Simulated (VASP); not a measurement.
# TlBi2 (P6/mmm) in VASP: single point with r2SCAN+D3(BJ)

Aim: the single point of TlBi2 with r2SCAN+D3(BJ).

Program: VASP 6.6.1. These are calculated values, not measurements. Logs are shortened: lines on timing, memory, paths and dates and some standing lists are left out, and cuts for length are marked.

### 1 The cell of the first run

Symmetry: P6/mmm, No. 191, hexagonal system. The conventional cell has a = 5.709 Å, b = 5.709 Å, c = 3.394 Å, α = 90.00°, β = 90.00°, γ = 120.00°. Tl (site symmetry 6/mmm) has 2 Tl at 3.39 Å and 12 Bi at 3.71 Å within 4.5 Å. Bi (site symmetry -6m2) has 5 Bi at 3.30 to 3.39 Å and 6 Tl at 3.71 Å within 4.3 Å.

### 2 Single point, r2SCAN+D3(BJ)

The input, POSCAR:

```
TlBi2
1.0
    5.7086650000      0.0000000000      0.0000000000
   -2.8543320000      4.9438480000      0.0000000000
    0.0000000000      0.0000000000      3.3937560000
Tl Bi
1 2
Direct
    0.0000000000      0.0000000000      0.0000000000
    0.6666666667      0.3333333333      0.5000000000
    0.3333333333      0.6666666667      0.5000000000
```

The input, INCAR.step1:

```
PREC = Accurate ; ENCUT = 520
ISMEAR = 1 ; SIGMA = 0.01
LREAL = False ; LASPH = True
NELM = 60 ; NBANDS = 28
GGA = PE ; ALGO = Normal
EDIFF = 1E-4 ; LWAVE = True
LCHARG = False
```

The input, INCAR.step2:

```
PREC = Accurate ; ENCUT = 520
EDIFF = 1E-6 ; ISMEAR = 1
SIGMA = 0.01 ; LREAL = False
LASPH = True ; NELM = 60
ALGO = Normal ; ISIF = 2
LWAVE = False ; LCHARG = True
METAGGA = R2SCAN ; LMIXTAU = True
IVDW = 12 ; VDW_S6 = 1.0
VDW_S8 = 0.78981345 ; VDW_A1 = 0.49484001
VDW_A2 = 5.73083694 ; LELF = True
LVHAR = True ; NBANDS = 28
ISTART = 1
```

The input, KPOINTS:

```
regular mesh
0
Gamma
  3 3 4
```

Potentials or basis: VASP PAW PBE potentials, release 64 (Tl_d, Bi_d).

Command:

```
$ cat potpaw_PBE.64/Tl_d/POTCAR potpaw_PBE.64/Bi_d/POTCAR > POTCAR
$ cp INCAR.step1 INCAR
$ mpirun -np 1 vasp_std > vasp.out
$ cp INCAR.step2 INCAR
$ mpirun -np 1 vasp_std > vasp.out
```

OUTCAR:

```text
PREC = Accurate
   ENCUT = 520
   EDIFF = 1E-6
   ISMEAR = 1
   LREAL = False
   LASPH = True
   NELM = 60
   ISIF = 2
   METAGGA = R2SCAN
   IVDW = 12
   ISTART = 1
 IVDW          = 12

 ion  position               nearest neighbor table
   1  0.000  0.000  0.000-   3 3.71   3 3.71   2 3.71   2 3.71   2 3.71   3 3.71   2 3.71   3 3.71
                             2 3.71   2 3.71   3 3.71   3 3.71
   2  0.667  0.333  0.500-   3 3.30   3 3.30   3 3.30   1 3.71   1 3.71   1 3.71   1 3.71   1 3.71
                             1 3.71
   3  0.333  0.667  0.500-   2 3.30   2 3.30   2 3.30   1 3.71   1 3.71   1 3.71   1 3.71   1 3.71
                             1 3.71

  LATTYP: Found a hexagonal cell.
 ALAT       =     5.7086650000
 C/A-ratio  =     0.5944920572

  Lattice vectors:

 A1 = (   5.7086650000,   0.0000000000,   0.0000000000)
 A2 = (  -2.8543320000,   4.9438480000,   0.0000000000)
 A3 = (   0.0000000000,   0.0000000000,   3.3937560000)

Analysis of symmetry for initial positions (statically):
=====================================================================
 Subroutine PRICEL returns:
 Original cell was already a primitive cell.

 Routine SETGRP: Setting up the symmetry group for a
 hexagonal supercell.

 Subroutine GETGRP returns: Found 24 space group operations
 (whereof 24 operations were pure point group operations)
 out of a pool of 24 trial point group operations.

The static configuration has the point symmetry D_6h.

Analysis of symmetry for dynamics (positions and initial velocities):
=====================================================================
 Subroutine PRICEL returns:
 Original cell was already a primitive cell.

 Routine SETGRP: Setting up the symmetry group for a
 hexagonal supercell.

 Subroutine GETGRP returns: Found 24 space group operations
 (whereof 24 operations were pure point group operations)
 out of a pool of 24 trial point group operations.

The dynamic configuration has the point symmetry D_6h.

 Subroutine INISYM returns: Found 24 space group operations
 (whereof 24 operations are pure point group operations),
 and found     1 'primitive' translations

----------------------------------------------------------------------------------------

                                     Primitive cell

  volume of cell :      95.7812

  direct lattice vectors                    reciprocal lattice vectors
     5.708665000  0.000000000  0.000000000     0.175172304  0.101135778  0.000000000
    -2.854332000  4.943848000  0.000000000     0.000000000  0.202271591  0.000000000
     0.000000000  0.000000000  3.393756000     0.000000000  0.000000000  0.294658779

  length of vectors
     5.708665000  5.708663960  3.393756000     0.202271554  0.202271591  0.294658779

  position of ions in fractional coordinates (direct lattice)
     0.000000000  0.000000000  0.000000000
     0.666666667  0.333333333  0.500000000
     0.333333333  0.666666667  0.500000000

  ion indices of the primitive-cell ions
   primitive index   ion index
                 1           1
                 2           2
                 3           3

----------------------------------------------------------------------------------------

 KPOINTS: regular mesh

Automatic generation of k-mesh.
 Grid dimensions read from file:
 generate k-points for:    3    3    4

 Generating k-lattice:

  Cartesian coordinates                     Fractional coordinates (reciprocal lattice)
     0.058390768  0.033711926  0.000000000     0.333333333 -0.000000000  0.000000000
     0.000000000  0.067423864  0.000000000     0.000000000  0.333333333  0.000000000
     0.000000000  0.000000000  0.073664695     0.000000000  0.000000000  0.250000000

  Length of vectors
     0.067423851  0.067423864  0.073664695

  Shift w.r.t. Gamma in fractional coordinates (k-lattice)
     0.000000000  0.000000000  0.000000000

 Subroutine IBZKPT returns following result:
 ===========================================

 Found      9 irreducible k-points:

 Following reciprocal coordinates:
            Coordinates               Weight
  0.000000  0.000000  0.000000      1.000000
  0.333333  0.000000  0.000000      6.000000
  0.333333  0.333333  0.000000      2.000000
  0.000000  0.000000  0.250000      2.000000
  0.333333  0.000000  0.250000     12.000000
  0.333333  0.333333  0.250000      4.000000
  0.000000  0.000000  0.500000      1.000000
  0.333333  0.000000  0.500000      6.000000
  0.333333  0.333333  0.500000      2.000000
   k-points           NKPTS =      9   k-points in BZ     NKDIM =      9   number of bands    NBANDS=     28
   number of dos      NEDOS =    301   number of ions     NIONS =      3
   total plane-waves  NPLWV =  49392
   dimension x,y,z NGX =    42 NGY =   42 NGZ =   28
   dimension x,y,z NGXF=    84 NGYF=   84 NGZF=   56
   ions per type =               1   2
   NGX,Y,Z   is equivalent  to a cutoff of  12.23, 12.23, 13.72 a.u.
   NGXF,Y,Z  is equivalent  to a cutoff of  24.46, 24.46, 27.43 a.u.
 SYSTEM =  unknown system
   PREC   = accura    normal or accurate (medium, high low for compatibility)
   ISTART =      1    job   : 0-new  1-cont  2-samecut
   ICHARG =      0    charge: 1-file 2-atom 10-const
   ISPIN  =      1    spin polarized calculation?
   LNONCOLLINEAR =      F non collinear calculations
   LSORBIT =      F    spin-orbit coupling
   LASPH  =      T    aspherical Exc in radial PAW
   ENCUT  =  520.0 eV  38.22 Ry    6.18 a.u.  10.61 10.61  6.31*2*pi/ulx,y,z
   NELM   =     60;   NELMIN=  2; NELMDL=  0     # of ELM steps
   EDIFF  = 0.1E-05   stopping-criterion for ELM
   LREAL  =      F    real-space projection
   EDIFFG = 0.1E-04   stopping-criterion for IOM
   NSW    =      0    number of steps for IOM
   IBRION =     -1    ionic relax: 0-MD 1-quasi-New 2-CG
   NFREE  =      0    steps in history (QN), initial steepest desc. (CG)
   ISIF   =      2    stress and relaxation
   ISYM   =      2    0-nonsym 1-usesym 2-fastsym
   POTIM  = 0.5000    time-step for ionic-motion
   TEBEG  =    0.0;   TEEND  =   0.0 temperature during run
   PSTRESS=    0.0 pullay stress
   NELECT =      43.0000    total number of electrons
   NUPDOWN=      -1.0000    fix difference up-down
   EMIN   =  10.00;   EMAX   =-10.00  energy-range for DOS
   EFERMI =   0.00;   METHOD = LEGACY
   ISMEAR =     1;   SIGMA  =   0.01  broadening in eV -4-tet -1-fermi 0-gaus
   EFERMI_NEDOS =   21; number of points for ismear=-14 and -15
   IALGO  =     38    algorithm
   IMIX   =      4    mixing-type and parameters
     AMIX     =   0.40;   BMIX     =  1.00
     AMIX_MAG =   1.60;   BMIX_MAG =  1.00
  volume/ion in A,a.u.               =      31.93       215.45
  Fermi-wavevector in a.u.,A,eV,Ry     =   1.253538  2.368844 21.379622  1.571358
  Thomas-Fermi vector in A             =   2.387386
   LORBIT       =      0    0 simple, 1 ext, 2 COOP (PROOUT), +10 PAW based schemes
   METAGGA = R2SCAN    functional components
   LHFCALC =     F    Hartree Fock is set to
   AEXX    =    0.0000 exact exchange contribution
   IVDW    =    12    specifies the selected vdW correction
   LEPSILON=     F    determine dielectric tensor
   LRPA    =     F    only Hartree local field effects (RPA)
 non-spin polarized calculation
 Methfessel and Paxton  Order N= 1 SIGMA  =   0.01
  energy-cutoff  :      520.00
  volume of cell :       95.78
 maximum number of plane-waves:      2641
 NGX is ok and might be reduce to    42
   NGX = 21   NGY = 21   NGZ = 13

 number of electron      42.9999997 magnetization

 Free energy of the ion-electron system (eV)
  ---------------------------------------------------
  ext. energy  EPLUGINS =         0.00000000
  ---------------------------------------------------
  free energy    TOTEN  =      -170.15287899 eV

  energy without entropy =     -170.15219130  energy(sigma->0) =     -170.15264976

 E-fermi :   7.0572     XC(G=0): -10.6506

 val. band max:        6.6420964958   @ k =   0.0000   0.0000   0.5000
 cond. band min:       7.0602973419   @ k =   0.3333   0.0000   0.2500
 fundamental gap:      0.4182008461
 Fermi energy:         7.0571819122

 k-point     1 :       0.0000    0.0000    0.0000
  band No.  band energies     occupation
      1     -16.8006      2.00000
      2     -16.7463      2.00000
      3     -16.7463      2.00000
      4     -16.6911      2.00000
      5     -16.6558      2.00000
      6     -16.6558      2.00000
[... 20 lines left out ...]
     27      13.9166      0.00000
     28      15.8830      0.00000

 k-point     2 :       0.3333    0.0000    0.0000
  band No.  band energies     occupation
      1     -16.8005      2.00000
      2     -16.7829      2.00000
      3     -16.7804      2.00000
      4     -16.6863      2.00000
      5     -16.6422      2.00000
      6     -16.6294      2.00000
[... 20 lines left out ...]
     27      14.4120      0.00000
     28      14.7874      0.00000

 k-point     3 :       0.3333    0.3333    0.0000
  band No.  band energies     occupation
      1     -16.8154      2.00000
      2     -16.7863      2.00000
      3     -16.7863      2.00000
      4     -16.6600      2.00000
      5     -16.6600      2.00000
      6     -16.6452      2.00000
[... 20 lines left out ...]
     27      14.0676      0.00000
     28      14.7514      0.00000

 k-point     4 :       0.0000    0.0000    0.2500
  band No.  band energies     occupation
      1     -16.7428      2.00000
      2     -16.7428      2.00000
      3     -16.6998      2.00000
      4     -16.6759      2.00000
      5     -16.6759      2.00000
      6     -16.6526      2.00000
[... 20 lines left out ...]
     27      12.4098      0.00000
     28      13.9118      0.00000

 k-point     5 :       0.3333    0.0000    0.2500
  band No.  band energies     occupation
      1     -16.7789      2.00000
      2     -16.7723      2.00000
      3     -16.7092      2.00000
      4     -16.6796      2.00000
      5     -16.6657      2.00000
      6     -16.6253      2.00000
[... 20 lines left out ...]
     27      11.1697      0.00000
     28      13.8334      0.00000

 k-point     6 :       0.3333    0.3333    0.2500
  band No.  band energies     occupation
      1     -16.8107      2.00000
      2     -16.7383      2.00000
      3     -16.7383      2.00000
      4     -16.6834      2.00000
      5     -16.6455      2.00000
      6     -16.6455      2.00000
[... 20 lines left out ...]
     27      11.7308      0.00000
     28      15.0577      0.00000

 k-point     7 :       0.0000    0.0000    0.5000
  band No.  band energies     occupation
      1     -16.7391      2.00000
      2     -16.7391      2.00000
      3     -16.7126      2.00000
      4     -16.7126      2.00000
      5     -16.6491      2.00000
      6     -16.6491      2.00000
[... 20 lines left out ...]
     27       9.1571      0.00000
     28      11.5693      0.00000

 k-point     8 :       0.3333    0.0000    0.5000
  band No.  band energies     occupation
      1     -16.7749      2.00000
      2     -16.7628      2.00000
      3     -16.7166      2.00000
      4     -16.7015      2.00000
      5     -16.6673      2.00000
      6     -16.6573      2.00000
[... 20 lines left out ...]
     27      10.6564      0.00000
     28      13.3724      0.00000

 k-point     9 :       0.3333    0.3333    0.5000
  band No.  band energies     occupation
      1     -16.8061      2.00000
      2     -16.7212      2.00000
      3     -16.7185      2.00000
      4     -16.7185      2.00000
      5     -16.6793      2.00000
      6     -16.6793      2.00000
[... 20 lines left out ...]
     27      11.7308      0.00000
     28      12.3708      0.00000

------------------------ aborting loop because EDIFF is reached ----------------------------------------

 Edisp (eV)   -0.60574

 E8    (eV) :    -0.2464

  FORCE on cell =-STRESS in cart. coord.  units (eV):
  Direction    XX          YY          ZZ          XY          YZ          ZX
  --------------------------------------------------------------------------------------
  -------------------------------------------------------------------------------------
  Total      -1.33518    -1.33518     0.44830    -0.00000     0.00000     0.00000
  in kB     -22.33412   -22.33411     7.49892    -0.00000     0.00000     0.00000
  external pressure =      -12.39 kB  Pullay stress =        0.00 kB

 VOLUME and BASIS-vectors are now :
 -----------------------------------------------------------------------------
  energy-cutoff  :      520.00
  volume of cell :       95.78
      direct lattice vectors                 reciprocal lattice vectors
     5.708665000  0.000000000  0.000000000     0.175172304  0.101135778  0.000000000
    -2.854332000  4.943848000  0.000000000     0.000000000  0.202271591  0.000000000
     0.000000000  0.000000000  3.393756000     0.000000000  0.000000000  0.294658779

 POSITION                                       TOTAL-FORCE (eV/Angst)
 -----------------------------------------------------------------------------------
      0.00000      0.00000      0.00000         0.000000      0.000000      0.000000
      2.85433      1.64795      1.69688        -0.000000     -0.000000      0.000000
      0.00000      3.29590      1.69688         0.000000      0.000000     -0.000000
 -----------------------------------------------------------------------------------
    total drift:                               -0.000000      0.000000     -0.000000

  FREE ENERGIE OF THE ION-ELECTRON SYSTEM (eV)
  ---------------------------------------------------
  free  energy   TOTEN  =      -170.7586235805 eV

  energy  without entropy=     -170.7579358900  energy(sigma->0) =     -170.75839435
```

It took 92 s on 1 thread of AMD EPYC 7R43 (Zen 3), shared host; peak memory 0.19 GiB.

What came out:

| Item | Value |
| --- | --- |
| Free energy | -170.7586 eV |
| Pressure | -1.2 GPa |
| Dispersion energy per atom | -0.202 eV |

Stress tensor (GPa, compression positive):
```
-2.23  0.00  0.00
 0.00 -2.23  0.00
 0.00  0.00  0.75
```

Levels at points of the mesh, in eV from the Fermi level:
```
           k point  band 19  band 20  band 21  band 22  band 23  band 24  band 25  band 26
(0.00, 0.00, 0.00)    -3.50    -3.50    -2.02    -2.02     2.16     5.46     6.60     6.60
(0.00, 0.00, 0.50)    -2.42    -2.06    -2.06    -2.06    -0.42     1.36     1.36     2.10
```

Caveat: the k points lie up to 0.46 Å⁻¹ apart; three body term missing; the PAW data sets were made with another functional, which shifts forces and pressure a little; spin-orbit coupling is left out, which moves the levels of the heavy elements; pairwise dispersion overbinds metals, which lowers pressure and volume.
